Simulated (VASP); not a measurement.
# YHg (P4mm) in VASP: further runs

YHg is run at these levels: r2SCAN; tasks: single point.

Everything below comes from runs of VASP 6.6.1. Logs are shortened: lines on timing, memory, paths and dates and some standing lists are left out, and cuts for length are marked.

### 1 The cell of the first run

Symmetry: P4mm, No. 99, tetragonal system. The conventional cell has a = 3.680 Å, b = 3.680 Å, c = 3.680 Å, α = 90.00°, β = 90.00°, γ = 90.00°. Within 4.2 Å of Y (site symmetry 4mm) lie 8 Hg at 3.17 to 3.20 Å and 6 Y at 3.68 Å. Within 4.2 Å of Hg (site symmetry 4mm) lie 8 Y at 3.17 to 3.20 Å and 6 Hg at 3.68 Å.

### 2 Single point, r2SCAN

File POSCAR:

```
YHg
1.0
    3.6800000000      0.0000000000      0.0000000000
    0.0000000000      3.6800000000      0.0000000000
    0.0000000000      0.0000000000      3.6800000000
Y Hg
1 1
Direct
    0.5000000000      0.5000000000      0.5000000000
    0.0000000000     -0.0067934783      0.0000000000
```

File INCAR.step1:

```
SYSTEM = YHg
ALGO = Normal ; EDIFF = 1E-4
ENCUT = 520 ; GGA = PE
ISMEAR = 1 ; LASPH = .True.
LCHARG = .False. ; LREAL = .False.
LWAVE = .True. ; NBANDS = 18
NELM = 100 ; PREC = Accurate
SIGMA = 0.05
```

File INCAR.step2:

```
SYSTEM = YHg
ALGO = Normal ; EDIFF = 1E-7
ENCUT = 520 ; ISIF = 2
ISMEAR = 1 ; ISTART = 1
LASPH = .True. ; LCHARG = .False.
LMIXTAU = .True. ; LREAL = .False.
LWAVE = .False. ; METAGGA = R2SCAN
NBANDS = 18 ; NELM = 100
PREC = Accurate ; SIGMA = 0.05
```

File KPOINTS:

```
k-points
0
Gamma
  8 8 8
  0 0 0
```

Potentials or basis: VASP PAW PBE potentials, release 64 (Y_sv, Hg).

Run with:

```sh
cat potpaw_PBE.64/Y_sv/POTCAR potpaw_PBE.64/Hg/POTCAR > POTCAR
cp INCAR.step1 INCAR
mpirun -np 1 vasp_std > vasp.out
cp INCAR.step2 INCAR
mpirun -np 1 vasp_std > vasp.out
```

OUTCAR:

```text
SYSTEM = YHg
   EDIFF = 1E-7
   ENCUT = 520
   ISIF = 2
   ISMEAR = 1
   ISTART = 1
   LASPH = .True.
   LREAL = .False.
   METAGGA = R2SCAN
   NELM = 100
   PREC = Accurate

 ion  position               nearest neighbor table
   1  0.500  0.500  0.500-   2 3.17   2 3.17   2 3.17   2 3.17   2 3.20   2 3.20   2 3.20   2 3.20

   2  0.000  0.993  0.000-   1 3.17   1 3.17   1 3.17   1 3.17   1 3.20   1 3.20   1 3.20   1 3.20

  LATTYP: Found a simple cubic cell.
 ALAT       =     3.6800000000

  Lattice vectors:

 A1 = (   3.6800000000,   0.0000000000,   0.0000000000)
 A2 = (   0.0000000000,   3.6800000000,   0.0000000000)
 A3 = (   0.0000000000,   0.0000000000,   3.6800000000)

Analysis of symmetry for initial positions (statically):
=====================================================================
 Subroutine PRICEL returns:
 Original cell was already a primitive cell.

 Routine SETGRP: Setting up the symmetry group for a
 simple cubic supercell.

 Subroutine GETGRP returns: Found  8 space group operations
 (whereof  8 operations were pure point group operations)
 out of a pool of 48 trial point group operations.

The static configuration has the point symmetry C_4v.

Analysis of symmetry for dynamics (positions and initial velocities):
=====================================================================
 Subroutine PRICEL returns:
 Original cell was already a primitive cell.

 Routine SETGRP: Setting up the symmetry group for a
 simple cubic supercell.

 Subroutine GETGRP returns: Found  8 space group operations
 (whereof  8 operations were pure point group operations)
 out of a pool of 48 trial point group operations.

The dynamic configuration has the point symmetry C_4v.

 Subroutine INISYM returns: Found  8 space group operations
 (whereof  8 operations are pure point group operations),
 and found     1 'primitive' translations

----------------------------------------------------------------------------------------

                                     Primitive cell

  volume of cell :      49.8360

  direct lattice vectors                    reciprocal lattice vectors
     3.680000000  0.000000000  0.000000000     0.271739130  0.000000000  0.000000000
     0.000000000  3.680000000  0.000000000     0.000000000  0.271739130  0.000000000
     0.000000000  0.000000000  3.680000000     0.000000000  0.000000000  0.271739130

  length of vectors
     3.680000000  3.680000000  3.680000000     0.271739130  0.271739130  0.271739130

  position of ions in fractional coordinates (direct lattice)
     0.500000000  0.500000000  0.500000000
     0.000000000  0.993206522  0.000000000
[... 78 lines left out ...]
   LREAL  =      F    real-space projection
   EDIFFG = 0.1E-05   stopping-criterion for IOM
   NSW    =      0    number of steps for IOM
   IBRION =     -1    ionic relax: 0-MD 1-quasi-New 2-CG
   NFREE  =      0    steps in history (QN), initial steepest desc. (CG)
   ISIF   =      2    stress and relaxation
   ISYM   =      2    0-nonsym 1-usesym 2-fastsym
   POTIM  = 0.5000    time-step for ionic-motion
   TEBEG  =    0.0;   TEEND  =   0.0 temperature during run
   PSTRESS=    0.0 pullay stress
   NELECT =      23.0000    total number of electrons
   NUPDOWN=      -1.0000    fix difference up-down
   EMIN   =  10.00;   EMAX   =-10.00  energy-range for DOS
   EFERMI =   0.00;   METHOD = LEGACY
   ISMEAR =     1;   SIGMA  =   0.05  broadening in eV -4-tet -1-fermi 0-gaus
   EFERMI_NEDOS =   21; number of points for ismear=-14 and -15
   IALGO  =     38    algorithm
   IMIX   =      4    mixing-type and parameters
     AMIX     =   0.40;   BMIX     =  1.00
     AMIX_MAG =   1.60;   BMIX_MAG =  1.00
  volume/ion in A,a.u.               =      24.92       168.16
  Fermi-wavevector in a.u.,A,eV,Ry     =   1.265133  2.390755 21.776972  1.600562
  Thomas-Fermi vector in A             =   2.398402
   LORBIT       =      0    0 simple, 1 ext, 2 COOP (PROOUT), +10 PAW based schemes
   METAGGA = R2SCAN    functional components
   LHFCALC =     F    Hartree Fock is set to
   AEXX    =    0.0000 exact exchange contribution
   IVDW    =     0    specifies the selected vdW correction
   LEPSILON=     F    determine dielectric tensor
   LRPA    =     F    only Hartree local field effects (RPA)
 non-spin polarized calculation
 Methfessel and Paxton  Order N= 1 SIGMA  =   0.05
  energy-cutoff  :      520.00
  volume of cell :       49.84
 maximum number of plane-waves:      1376
 NGX is ok and might be reduce to    28
   NGX = 13   NGY = 13   NGZ = 13

 number of electron      23.0000000 magnetization

 Free energy of the ion-electron system (eV)
  ---------------------------------------------------
  ext. energy  EPLUGINS =         0.00000000
  ---------------------------------------------------
  free energy    TOTEN  =       -70.84769241 eV

  energy without entropy =      -70.84708358  energy(sigma->0) =      -70.84748947

 E-fermi :   4.1036     XC(G=0): -11.3890

 val. band max:        4.0901209889   @ k =   0.1250   0.3750   0.2500
 cond. band min:       4.1615907740   @ k =   0.2500   0.1250   0.5000
 fundamental gap:      0.0714697851
 Fermi energy:         4.1036439858

 k-point     1 :       0.0000    0.0000    0.0000
  band No.  band energies     occupation
      1     -40.7533      2.00000
      2     -19.9700      2.00000
      3     -19.9700      2.00000
      4     -19.9700      2.00000
      5      -4.3702      2.00000
      6      -4.1283      2.00000
[... 481 lines left out ...]
      5      -3.9626      2.00000
      6      -3.8713      2.00000
[... 10 lines left out ...]
     17      10.2876      0.00000
     18      12.9093      0.00000

 [... further k-points ...]

------------------------ aborting loop because EDIFF is reached ----------------------------------------

  FORCE on cell =-STRESS in cart. coord.  units (eV):
  Direction    XX          YY          ZZ          XY          YZ          ZX
  --------------------------------------------------------------------------------------
  -------------------------------------------------------------------------------------
  Total        0.5129880      0.5095550      0.5129880      0.0000000      0.0000000      0.0000000
  in kB       16.4920397     16.3816696     16.4920397      0.0000000      0.0000000      0.0000000
  external PRESSURE =      16.4552496 kB  Pullay stress =       0.0000000 kB

 VOLUME and BASIS-vectors are now :
 -----------------------------------------------------------------------------
  energy-cutoff  :      520.00
  volume of cell :       49.84
      direct lattice vectors                 reciprocal lattice vectors
     3.680000000  0.000000000  0.000000000     0.271739130  0.000000000  0.000000000
     0.000000000  3.680000000  0.000000000     0.000000000  0.271739130  0.000000000
     0.000000000  0.000000000  3.680000000     0.000000000  0.000000000  0.271739130

 POSITION                                       TOTAL-FORCE (eV/Angst)
 -----------------------------------------------------------------------------------
      1.84000      1.84000      1.84000         0.000000     -0.062130      0.000000
      0.00000      3.65500      0.00000         0.000000      0.062130     -0.000000
 -----------------------------------------------------------------------------------
    total drift:                               -0.000000      0.000031     -0.000000

  FREE ENERGIE OF THE ION-ELECTRON SYSTEM (eV)
  ---------------------------------------------------
  free  energy   TOTEN  =       -70.8476924114 eV

  energy  without entropy=      -70.8470835759  energy(sigma->0) =      -70.84748947
```

OUTCAR.step1:

```text
SYSTEM = YHg
   EDIFF = 1E-4
   ENCUT = 520
   GGA = PE
   ISMEAR = 1
   LASPH = .True.
   LREAL = .False.
[... 726 lines left out ...]
      1.84000      1.84000      1.84000         0.000000     -0.062974      0.000000
      0.00000      3.65500      0.00000         0.000000      0.062974     -0.000000
 -----------------------------------------------------------------------------------
    total drift:                               -0.000000      0.000039     -0.000000

  FREE ENERGIE OF THE ION-ELECTRON SYSTEM (eV)
  ---------------------------------------------------
  free  energy   TOTEN  =        -7.6408062267 eV

  energy  without entropy=       -7.6400616466  energy(sigma->0) =       -7.64055803
```

OSZICAR.step1:

```text
N       E                     dE             d eps       ncg     rms          rms(c)
DAV:   1     0.133698272005E+03    0.13370E+03   -0.11808E+04  2732   0.122E+03
DAV:   2    -0.200309585361E+01   -0.13570E+03   -0.13178E+03  2988   0.304E+02
DAV:   3    -0.794686948959E+01   -0.59438E+01   -0.58786E+01  4288   0.521E+01
DAV:   4    -0.808486526082E+01   -0.13800E+00   -0.13772E+00  3262   0.574E+00
DAV:   5    -0.808670113945E+01   -0.18359E-02   -0.18354E-02  3412   0.580E-01    0.288E+01
DAV:   6    -0.771504814668E+01    0.37165E+00   -0.63179E-01  3062   0.708E+00    0.179E+01
DAV:   7    -0.764703026516E+01    0.68018E-01   -0.50878E-01  3140   0.463E+00    0.285E+00
DAV:   8    -0.764241164803E+01    0.46186E-02   -0.35592E-02  3102   0.132E+00    0.534E-01
DAV:   9    -0.764079709819E+01    0.16145E-02   -0.92666E-03  3094   0.665E-01    0.106E-01
DAV:  10    -0.764080622665E+01   -0.91285E-05   -0.45874E-04  3124   0.127E-01
   1 F= -.76408062E+01 E0= -.76405580E+01  d E =-.744580E-03
```

Wall time 2.9 min (1 thread of Intel Xeon Platinum 8488C (Sapphire Rapids), shared host); peak memory 0.22 GiB.

Results:

| Item | Value |
| --- | --- |
| Free energy | -70.8477 eV |
| Pressure | 1.6 GPa |
| Largest force | 0.062 eV/Å |
| Band gap on the k mesh | zero (an odd number of electrons rules out a gap without spin polarisation) |

Forces on the atoms (eV/Å):
```
Y    0.000 -0.062  0.000
Hg   0.000  0.062  0.000
```

Levels at points of the mesh, in eV from the Fermi level:
| k point | band 10 | band 11 | band 12 | band 13 | band 14 | band 15 |
| --- | --- | --- | --- | --- | --- | --- |
| (0.00, 0.00, 0.00) | -7.60 | 0.41 | 0.41 | 4.05 | 4.05 | 4.05 |
| (0.50, 0.00, 0.00) | -5.37 | -3.78 | 0.19 | 1.14 | 1.14 | 3.82 |
| (0.00, 0.50, 0.00) | -5.37 | -3.78 | 0.19 | 1.14 | 1.14 | 3.82 |
| (0.50, 0.50, 0.00) | -4.83 | -0.76 | -0.76 | 0.73 | 3.06 | 3.06 |
| (0.50, 0.00, 0.50) | -4.83 | -0.75 | -0.75 | 0.73 | 3.06 | 3.06 |
| (0.50, 0.50, 0.50) | -2.20 | -2.17 | -2.17 | -2.02 | 5.12 | 5.12 |

Caveat: the PAW data sets were made with another functional, which shifts forces and pressure a little; spin-orbit coupling is left out, which moves the levels of the heavy elements.

### 3 Single point, r2SCAN

Changes to POSCAR since step 2:

```diff
@@ -9,2 +9,2 @@
     0.5000000000      0.5000000000      0.5000000000
-    0.0000000000     -0.0067934783      0.0000000000
+    0.0000000000      0.0067934783      0.0000000000
```

Changes to INCAR.step1 since step 2:

```diff
@@ -6,3 +6,3 @@
 LWAVE = .True. ; NBANDS = 18
-NELM = 100 ; PREC = Accurate
+NELM = 80 ; PREC = Accurate
 SIGMA = 0.05
```

Changes to INCAR.step2 since step 2:

```diff
@@ -7,3 +7,3 @@
 LWAVE = .False. ; METAGGA = R2SCAN
-NBANDS = 18 ; NELM = 100
+NBANDS = 18 ; NELM = 80
 PREC = Accurate ; SIGMA = 0.05
```

KPOINTS is that of step 2.

Potentials or basis: VASP PAW PBE potentials, release 64 (Y_sv, Hg).

Run with:

```sh
cat potpaw_PBE.64/Y_sv/POTCAR potpaw_PBE.64/Hg/POTCAR > POTCAR
cp INCAR.step1 INCAR
mpirun -np 1 vasp_std > vasp.out
cp INCAR.step2 INCAR
mpirun -np 1 vasp_std > vasp.out
```

OUTCAR:

```text
SYSTEM = YHg
   EDIFF = 1E-7
   ENCUT = 520
   ISIF = 2
   ISMEAR = 1
   ISTART = 1
   LASPH = .True.
   LREAL = .False.
   METAGGA = R2SCAN
   NELM = 80
   PREC = Accurate

 ion  position               nearest neighbor table
   1  0.500  0.500  0.500-   2 3.17   2 3.17   2 3.17   2 3.17   2 3.20   2 3.20   2 3.20   2 3.20

   2  0.000  0.007  0.000-   1 3.17   1 3.17   1 3.17   1 3.17   1 3.20   1 3.20   1 3.20   1 3.20

  LATTYP: Found a simple cubic cell.
 ALAT       =     3.6800000000

  Lattice vectors:

 A1 = (   3.6800000000,   0.0000000000,   0.0000000000)
 A2 = (   0.0000000000,   3.6800000000,   0.0000000000)
 A3 = (   0.0000000000,   0.0000000000,   3.6800000000)

Analysis of symmetry for initial positions (statically):
=====================================================================
 Subroutine PRICEL returns:
 Original cell was already a primitive cell.

 Routine SETGRP: Setting up the symmetry group for a
 simple cubic supercell.

 Subroutine GETGRP returns: Found  8 space group operations
 (whereof  8 operations were pure point group operations)
 out of a pool of 48 trial point group operations.

The static configuration has the point symmetry C_4v.
[... 161 lines left out ...]

 E-fermi :   4.1036     XC(G=0): -11.3890

 val. band max:        4.0901208290   @ k =   0.1250   0.3750   0.2500
 cond. band min:       4.1615906917   @ k =   0.2500   0.1250   0.5000
 fundamental gap:      0.0714698628
 Fermi energy:         4.1036438324

 k-point     1 :       0.0000    0.0000    0.0000
  band No.  band energies     occupation
      1     -40.7533      2.00000
      2     -19.9700      2.00000
      3     -19.9700      2.00000
      4     -19.9700      2.00000
      5      -4.3702      2.00000
      6      -4.1283      2.00000
[... 481 lines left out ...]
      5      -3.9626      2.00000
      6      -3.8713      2.00000
[... 10 lines left out ...]
     17      10.2876      0.00000
     18      12.9093      0.00000

 [... further k-points ...]

------------------------ aborting loop because EDIFF is reached ----------------------------------------

  FORCE on cell =-STRESS in cart. coord.  units (eV):
  Direction    XX          YY          ZZ          XY          YZ          ZX
  --------------------------------------------------------------------------------------
  -------------------------------------------------------------------------------------
  Total        0.5129805      0.5095470      0.5129805      0.0000000      0.0000000      0.0000000
  in kB       16.4917981     16.3814126     16.4917981      0.0000000      0.0000000      0.0000000
  external PRESSURE =      16.4550029 kB  Pullay stress =       0.0000000 kB

 VOLUME and BASIS-vectors are now :
 -----------------------------------------------------------------------------
  energy-cutoff  :      520.00
  volume of cell :       49.84
      direct lattice vectors                 reciprocal lattice vectors
     3.680000000  0.000000000  0.000000000     0.271739130  0.000000000  0.000000000
     0.000000000  3.680000000  0.000000000     0.000000000  0.271739130  0.000000000
     0.000000000  0.000000000  3.680000000     0.000000000  0.000000000  0.271739130

 POSITION                                       TOTAL-FORCE (eV/Angst)
 -----------------------------------------------------------------------------------
      1.84000      1.84000      1.84000        -0.000000      0.062130      0.000000
      0.00000      0.02500      0.00000         0.000000     -0.062130     -0.000000
 -----------------------------------------------------------------------------------
    total drift:                                0.000000     -0.000031      0.000000

  FREE ENERGIE OF THE ION-ELECTRON SYSTEM (eV)
  ---------------------------------------------------
  free  energy   TOTEN  =       -70.8476924112 eV

  energy  without entropy=      -70.8470835756  energy(sigma->0) =      -70.84748947
```

Wall time 2.8 min (1 thread of Intel Xeon Platinum 8488C (Sapphire Rapids), shared host); peak memory 0.23 GiB.

Results:

```yaml
Free_energy: -70.8477 eV
Pressure: 1.6 GPa
Largest_force: 0.062 eV/Å
Band_gap_on_the_k_mesh: zero (an odd number of electrons rules out a gap without spin polarisation)
```

Forces in eV/Å, atoms in the order of the input:
```
Y    0.000  0.062  0.000
Hg   0.000 -0.062  0.000
```

Levels at points of the mesh, in eV from the Fermi level:
| k point | band 9 | band 10 | band 11 | band 12 | band 13 | band 14 | band 15 | band 16 |
| --- | --- | --- | --- | --- | --- | --- | --- | --- |
| (0.00, 0.00, 0.00) | -7.60 | -7.60 | 0.41 | 0.41 | 4.05 | 4.05 | 4.05 | 4.57 |
| (0.50, 0.00, 0.00) | -7.54 | -5.37 | -3.78 | 0.19 | 1.14 | 1.14 | 3.82 | 5.06 |
| (0.00, 0.50, 0.00) | -7.54 | -5.37 | -3.78 | 0.19 | 1.14 | 1.14 | 3.82 | 5.07 |
| (0.50, 0.50, 0.00) | -7.17 | -4.83 | -0.76 | -0.76 | 0.73 | 3.06 | 3.06 | 4.99 |
| (0.50, 0.00, 0.50) | -7.17 | -4.83 | -0.75 | -0.75 | 0.73 | 3.06 | 3.06 | 4.99 |
| (0.50, 0.50, 0.50) | -7.16 | -2.20 | -2.17 | -2.17 | -2.02 | 5.12 | 5.12 | 5.71 |

Caveat: the PAW data sets were made with another functional, which shifts forces and pressure a little; spin-orbit coupling is left out, which moves the levels of the heavy elements.

### 4 Single point, r2SCAN

Changes to POSCAR since step 3:

```diff
@@ -9,2 +9,2 @@
     0.5000000000      0.5000000000      0.5000000000
-    0.0000000000      0.0067934783      0.0000000000
+    0.0000000000      0.0135869565      0.0000000000
```

File INCAR.step1:

```
  PREC = Accurate
  ENCUT = 520
  ISMEAR = 1
  SIGMA = 0.05
  LREAL = F
  LASPH = T
  NELM = 80
  NBANDS = 18
  GGA = PE
  ALGO = Normal
  EDIFF = 1E-4
  LWAVE = T
  LCHARG = F
```

File INCAR.step2:

```
  PREC = Accurate
  ENCUT = 520
  EDIFF = 1E-6
  ISMEAR = 1
  SIGMA = 0.05
  LREAL = F
  LASPH = T
  NELM = 80
  ALGO = Normal
  ISIF = 2
  LWAVE = F
  LCHARG = F
  METAGGA = R2SCAN
  LMIXTAU = T
  NBANDS = 18
  ISTART = 1
```

File KPOINTS:

```
regular mesh
0
Gamma
  8 8 8
```

Run with:

```sh
cat potpaw_PBE.64/Y_sv/POTCAR potpaw_PBE.64/Hg/POTCAR > POTCAR
cp INCAR.step1 INCAR
mpirun -np 1 vasp_std > vasp.out
cp INCAR.step2 INCAR
mpirun -np 1 vasp_std > vasp.out
```

Run time: 3.1 min. Hardware: 1 thread of Intel Xeon Platinum 8488C (Sapphire Rapids), shared host; peak memory 0.23 GiB.

The run converged. Its results:

```
Free energy            : -70.8454 eV
Pressure               : 1.7 GPa
Largest force          : 0.124 eV/Å
Band gap on the k mesh : zero (an odd number of electrons rules out a gap without spin polarisation)
```

Forces in eV/Å, atoms in the order of the input:
```
Y    0.000  0.124  0.000
Hg   0.000 -0.124  0.000
```

Levels at points of the mesh, in eV from the Fermi level:
```
           k point  band 9  band 10  band 11  band 12  band 13  band 14  band 15  band 16
(0.00, 0.00, 0.00)   -7.60    -7.60     0.40     0.41     4.04     4.04     4.05     4.58
(0.50, 0.00, 0.00)   -7.54    -5.37    -3.78     0.20     1.14     1.14     3.82     5.06
(0.00, 0.50, 0.00)   -7.54    -5.37    -3.78     0.20     1.14     1.14     3.82     5.07
(0.50, 0.50, 0.00)   -7.18    -4.82    -0.76    -0.76     0.73     3.06     3.06     4.99
(0.50, 0.00, 0.50)   -7.18    -4.83    -0.75    -0.75     0.73     3.06     3.06     4.99
(0.50, 0.50, 0.50)   -7.16    -2.26    -2.17    -2.17    -1.96     5.12     5.12     5.71
```

Caveat: the PAW data sets were made with another functional, which shifts forces and pressure a little; spin-orbit coupling is left out, which moves the levels of the heavy elements.

The gap in the log of VASP goes by the Fermi energy; the results here count the filled bands.